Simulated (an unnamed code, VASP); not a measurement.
# FeSi2 (Linzhiite): VASP beside the unnamed code, part 2 of 2

One calculation is typed for both programs; each brings its own data sets and cutoff. How far apart do they land?

VASP 6.6.1 and the unnamed code.

So far: Starting point; the unnamed code: relaxation of cell and atoms, r2SCAN.

### Step 3. VASP: relaxation of cell and atoms, r2SCAN

Level of this step: r2SCAN, spin-polarised from a ferromagnetic start (one magnetic atom a cell); plane waves and PAW (Fe, Si) (VASP).

The same cell, functional, mesh and smearing now go to VASP, with its own data sets and cutoff.

Lines of VASP's logs that name or quote its potential files are left out.

Input file INCAR:

```
SYSTEM = FeSi2
PREC = Accurate
ENCUT = 520
EDIFF = 1E-06
NELM = 100
ISMEAR = -1
SIGMA = 0.05
LREAL = .FALSE.
ALGO = Normal
METAGGA = R2SCAN
LASPH = .TRUE.
NBANDS = 15
ISPIN = 2
MAGMOM = 3 0 0
LMAXMIX = 4
LORBIT = 11
LWAVE = .FALSE.
LCHARG = .FALSE.
KPAR = 2
IBRION = 2
NSW = 60
ISIF = 3
EDIFFG = -0.01
```

Input file POSCAR:

```
FeSi2
1.0
    2.6960000000      0.0000000000      0.0000000000
    0.0000000000      2.6960000000      0.0000000000
    0.0000000000      0.0000000000      5.1470000000
Fe Si
1 2
Direct
    0.5000000000      0.5000000000      0.0000000000
    0.0000000000      0.0000000000      0.2717000000
    0.0000000000      0.0000000000      0.7283000000
```

Input file KPOINTS:

```
Automatic mesh
0
Gamma
8 8 5
0 0 0
```

Potentials, in the order of the species: Fe and Si (PBE family, release 64).

The run is started by

```
mpirun -np 2 vasp_std
```

Numbers of over 12 decimals in the logs are rounded to 6 here.

What it wrote:

```text
[banner, memory and clock lines left out]
running    2 mpi-ranks, on    1 nodes
 distrk:  each k-point on    1 cores,    2 groups
 distr:  one band on    1 cores,    1 groups

 POSCAR found type information on POSCAR FeSi
 POSCAR found :  2 types and       3 ions
|                                                                             |
|               ----> ADVICE to this user running VASP <----                  |
|                                                                             |
|     You enforced a specific xc type in the INCAR file but a different       |
|     [... a line on the potential file left out ...]
|     I HOPE YOU KNOW WHAT YOU ARE DOING!                                     |
|                                                                             |

 LDA part: xc-table for (None), standard interpolation
 POSCAR, INCAR and KPOINTS ok, starting setup
 FFT: planning ... GRIDC
 FFT: planning ... GRID_SOFT
 FFT: planning ... GRID
 WAVECAR not read
 entering main loop
       N       E                     dE             d eps       ncg     rms          rms(c)
DAV:   1     0.449687124927E+02    0.44969E+02   -0.70632E+03  2708   0.108E+03
DAV:   2    -0.317227303947E+02   -0.76691E+02   -0.68353E+02  2819   0.206E+02
DAV:   3    -0.349036883044E+02   -0.31810E+01   -0.30926E+01  3663   0.464E+01
DAV:   4    -0.349612897871E+02   -0.57601E-01   -0.57529E-01  3074   0.596E+00
DAV:   5    -0.349627583987E+02   -0.14686E-02   -0.14684E-02  3719   0.101E+00    0.187E+01
DAV:   6    -0.368231466756E+02   -0.18604E+01   -0.24218E+01  3400   0.102E+02    0.200E+01
DAV:   7    -0.322102826909E+02    0.46129E+01   -0.10915E+01  3569   0.809E+01    0.582E+00
DAV:   8    -0.325297754387E+02   -0.31949E+00   -0.75592E-01  3550   0.695E+00    0.388E+00
DAV:   9    -0.325494013692E+02   -0.19626E-01   -0.12771E-01  3472   0.663E+00    0.170E+00
DAV:  10    -0.325560876156E+02   -0.66862E-02   -0.34728E-02  3782   0.322E+00    0.837E-01
DAV:  11    -0.325568482615E+02   -0.76065E-03   -0.54848E-03  3925   0.105E+00    0.283E-01
DAV:  12    -0.325567289232E+02    0.11934E-03   -0.71735E-04  4163   0.371E-01    0.827E-02
DAV:  13    -0.325568183449E+02   -0.89422E-04   -0.16496E-04  3242   0.141E-01    0.515E-02
DAV:  14    -0.325568409427E+02   -0.22598E-04   -0.46846E-05  3747   0.878E-02    0.246E-02
DAV:  15    -0.325568443753E+02   -0.34327E-05   -0.83525E-06  3366   0.389E-02    0.111E-02
DAV:  16    -0.325568464769E+02   -0.21016E-05   -0.14931E-06  2293   0.148E-02    0.442E-03
DAV:  17    -0.325568466581E+02   -0.18117E-06   -0.49605E-07  1574   0.815E-03
   1 F= -.32556847E+02 E0= -.32553339E+02  d E =-.325568E+02  mag=     0.1904
[... from here on, the cycles between the ionic steps are left out ...]
   2 F= -.32549222E+02 E0= -.32545818E+02  d E =0.762487E-02  mag=     0.1930
   3 F= -.32565709E+02 E0= -.32562238E+02  d E =-.886214E-02  mag=     0.1915
   4 F= -.32565709E+02 E0= -.32562239E+02  d E =-.886209E-02  mag=     0.1915
   5 F= -.32565689E+02 E0= -.32562221E+02  d E =-.884231E-02  mag=     0.1916
   6 F= -.32565896E+02 E0= -.32562461E+02  d E =-.207423E-03  mag=     0.1950
   7 F= -.32565900E+02 E0= -.32562471E+02  d E =-.210571E-03  mag=     0.1952
   8 F= -.32565793E+02 E0= -.32562372E+02  d E =0.106282E-03  mag=     0.1966
 trial-energy change:    0.000106  1 .order    0.000014   -0.000337    0.000365
 step:   0.2338(harm=  0.3606)  dis= 0.00016  next Energy=   -32.565949 (dE=-0.497E-04)
 bond charge predicted
       N       E                     dE             d eps       ncg     rms          rms(c)
DAV:   1    -0.325667556495E+02   -0.96229E-03   -0.95691E-03  2995   0.187E+00    0.294E-01
DAV:   2    -0.325686243915E+02   -0.18687E-02   -0.90110E-03  3543   0.256E+00    0.442E-01
DAV:   3    -0.325659078219E+02    0.27166E-02   -0.38844E-03  3513   0.173E+00    0.445E-02
DAV:   4    -0.325659382249E+02   -0.30403E-04   -0.14242E-04  2896   0.788E-02    0.314E-02
DAV:   5    -0.325659305883E+02    0.76366E-05   -0.67143E-06  3790   0.596E-02    0.950E-03
DAV:   6    -0.325659300932E+02    0.49519E-06   -0.87954E-07  1650   0.217E-02
   9 F= -.32565930E+02 E0= -.32562503E+02  d E =-.305582E-04  mag=     0.1957
 curvature:  -0.19 expect dE=-0.293E-05 dE for cont linesearch -0.174E-06
 trial: gam=-0.04096 g(F)=  0.769E-05 g(S)=  0.782E-05 ort = 0.220E-04 (trialstep = 0.648E+00)
 search vector abs. value=  0.146E-04
 reached required accuracy - stopping structural energy minimisation
```

Parts of OUTCAR (step 3):

```text
ion  position               nearest neighbor table
   1  0.500  0.500  0.000-   2 2.36   3 2.36   2 2.36   3 2.36   2 2.36   3 2.36   2 2.36   3 2.36

  LATTYP: Found a simple tetragonal cell.
 ALAT       =     2.6960000000
 C/A-ratio  =     1.9091246291

 Subroutine GETGRP returns: Found 16 space group operations
 (whereof 16 operations were pure point group operations)

The static configuration has the point symmetry D_4h.

 Found     45 irreducible k-points:

   k-points           NKPTS =     45   k-points in BZ     NKDIM =     45   number of bands    NBANDS=     15

   dimension x,y,z NGX =    20 NGY =   20 NGZ =   40
   dimension x,y,z NGXF=    40 NGYF=   40 NGZF=   80

   ENCUT  =  520.0 eV  38.22 Ry    6.18 a.u.   5.01  5.01  9.57*2*pi/ulx,y,z

   NELECT =      16.0000    total number of electrons

 k-points in reciprocal lattice and weights: Automatic mesh
   0.00000000  0.00000000  0.00000000       0.003
   0.12500000  0.00000000  0.00000000       0.013
   0.25000000  0.00000000  0.00000000       0.013
   0.37500000  0.00000000  0.00000000       0.013
   0.50000000  0.00000000  0.00000000       0.006
   0.12500000  0.12500000  0.00000000       0.013
   0.25000000  0.12500000  0.00000000       0.025
   0.37500000  0.12500000  0.00000000       0.025
   0.50000000  0.12500000  0.00000000       0.013
[...]
0.50000000  0.37500000  0.40000000       0.025
   0.50000000  0.50000000  0.40000000       0.006

 average (electrostatic) potential at core
       1 -44.4494       2 -82.8894       3 -82.8894

 E-fermi :  10.0830

 spin component 1
 k-point     1 :       0.0000    0.0000    0.0000
  band No.  band energies     occupation
    ...
      4       6.1980      1.00000
      5       8.2438      1.00000
      6       8.3466      1.00000
      7       8.3466      1.00000
      8       9.1287      1.00000
      9      14.8341      0.00000
     10      14.8341      0.00000
     11      17.2088      0.00000
     12      17.4876      0.00000
     13      18.3140      0.00000
    ...

 k-point     2 :       0.1250    0.0000    0.0000
  band No.  band energies     occupation
    ...
      4       6.1610      1.00000
      5       8.0737      1.00000
      6       8.2009      1.00000
      7       8.4054      1.00000
      8       8.8586      1.00000
      9      12.3763      0.00000
     10      15.2833      0.00000
     11      16.5562      0.00000
     12      17.6061      0.00000
     13      17.9861      0.00000
    ...

 k-point     3 :       0.2500    0.0000    0.0000
  band No.  band energies     occupation
    ...
      4       5.4615      1.00000
      5       7.3777      1.00000
      6       7.8285      1.00000
      7       8.3027      1.00000
      8       8.5508      1.00000
      9      10.3296      0.00717
     10      14.0355      0.00000
     11      15.8369      0.00000
     12      16.4302      0.00000
     13      18.2299      0.00000
    ...

 k-point     4 :       0.3750    0.0000    0.0000
  band No.  band energies     occupation
    ...
      5       6.4986      1.00000
      6       7.2953      1.00000
      7       7.8350      1.00000
      8       8.7017      1.00000
      9      10.0159      0.79270
     10      12.2412      0.00000
     11      13.3708      0.00000
     12      17.9659      0.00000
     13      18.2740      0.00000
     14      20.1496      0.00000
    ...

 k-point     5 :       0.5000    0.0000    0.0000
  band No.  band energies     occupation
    ...
      5       5.9787      1.00000
      6       6.6862      1.00000
      7       7.6593      1.00000
      8       8.7658      1.00000
      9      10.0542      0.64034
     10      11.6000      0.00000
     11      12.4773      0.00000
     12      18.2910      0.00000
     13      19.0779      0.00000
     14      21.2632      0.00000
    ...

 k-point     6 :       0.1250    0.1250    0.0000
  band No.  band energies     occupation
    ...
      4       6.1904      1.00000
      5       7.8051      1.00000
      6       8.1167      1.00000
      7       8.4960      1.00000
      8       8.5928      1.00000
      9      12.2296      0.00000
     10      13.3096      0.00000
     11      16.2485      0.00000
     12      17.9570      0.00000
     13      18.3480      0.00000
    ...

  Total       -0.0047457     -0.0047457      0.0210074      0.0000000      0.0000000     -0.0000000
  in kB       -0.2065358     -0.2065358      0.9142474      0.0000000      0.0000000     -0.0000000
  external PRESSURE =       0.1670586 kB  Pullay stress =       0.0000000 kB

  energy-cutoff  :      520.00
  volume of cell :       36.81
      direct lattice vectors                 reciprocal lattice vectors
     2.688012364  0.000000000 -0.000000000     0.372022098  0.000000000  0.000000000
     0.000000000  2.688012364  0.000000000     0.000000000  0.372022098  0.000000000
    -0.000000000  0.000000000  5.095140943     0.000000000  0.000000000  0.196265424

 POSITION                                       TOTAL-FORCE (eV/Angst)
 -----------------------------------------------------------------------------------
      1.34401      1.34401     -0.00000         0.000000     -0.000000      0.000000
     -0.00000      0.00000      1.37934         0.000000     -0.000000     -0.008929
     -0.00000      0.00000      3.71580        -0.000000      0.000000      0.008929
 -----------------------------------------------------------------------------------
    total drift:                               -0.000000     -0.000000     -0.000000

  FREE ENERGIE OF THE ION-ELECTRON SYSTEM (eV)
  ---------------------------------------------------
  free  energy   TOTEN  =       -32.5659300932 eV

  energy  without entropy=      -32.5590766355  energy(sigma->0) =      -32.56250336

 reached required accuracy - stopping structural energy minimisation

 total charge
# of ion       s       p       d       tot
------------------------------------------
    1        0.473   0.730   6.688   7.891
    2        0.724   0.914   0.000   1.637
    3        0.724   0.914   0.000   1.637
--------------------------------------------------
tot          1.920   2.558   6.688  11.166

 magnetization (x)
# of ion       s       p       d       tot
------------------------------------------
    1       -0.001  -0.007   0.233   0.225
    2       -0.002  -0.005   0.000  -0.007
    3       -0.002  -0.005   0.000  -0.007
--------------------------------------------------
tot         -0.004  -0.017   0.233   0.211

[... 6 further parts left out ...]
```

SCAN-type functionals tend to overstate the moments of itinerant magnets.

### Step 4. Differences

Known differences besides the PAW data sets themselves: VASP keeps PBE cores, the unnamed code makes them for the functional; both relaxations stop at a tolerance, which leaves soft axes loose, and VASP keeps its plane-wave basis; the data sets hold 24 valence electrons in the unnamed code (default PAW (the set named soft_2) files) and 16 in VASP; the cutoff is 500 eV in the unnamed code and 520 eV in VASP; the unnamed code adds a Pulay correction to the stress that steers its cell, VASP none; site moments are counted in spheres of each program's own size. Total energies have different zeros and are not compared.

Both answers:

```
                                         quantity  unnamed  VASP  difference
                                      volume (Å³)   36.79  36.81     -0.07 %
edge a after relaxation, in the typed setting (Å)   2.686  2.688     -0.06 %
edge c after relaxation, in the typed setting (Å)   5.098  5.095     +0.06 %
                                total moment (μB)    0.19   0.20        0.00
                               moment on Fe1 (μB)    0.23   0.23        0.00
```

The walks stopped with -0.01 GPa left in the unnamed code and 0.02 GPa in VASP; each walk ends within a tolerance, so the volume difference is uncertain by about these residues over the bulk modulus, most in soft cells.

### Step 5. What came out

* difference in volume (relaxation of cell and atoms, r2SCAN): -0.073 %

In words: The difference in volume is -0.073 % (relaxation of cell and atoms, r2SCAN), within the 1.2 % picked in this series as the mark of a large difference, as far as the stopping tolerances let one tell. How closely two codes agree says nothing of how well the functional describes the real material.

[Lines on the potential files, build, host, timing and source positions are cut from VASP's logs without a mark.]

[Logs are printed without paths, hosts, clocks, repeated set-up lines and the standing remarks that a program may print on its own settings, such as how far it seeks lower states.]

[Hosts, paths, dates, database ids (printed as entryN), source tags and the programs' standing remarks are cut or masked in the printed files.]
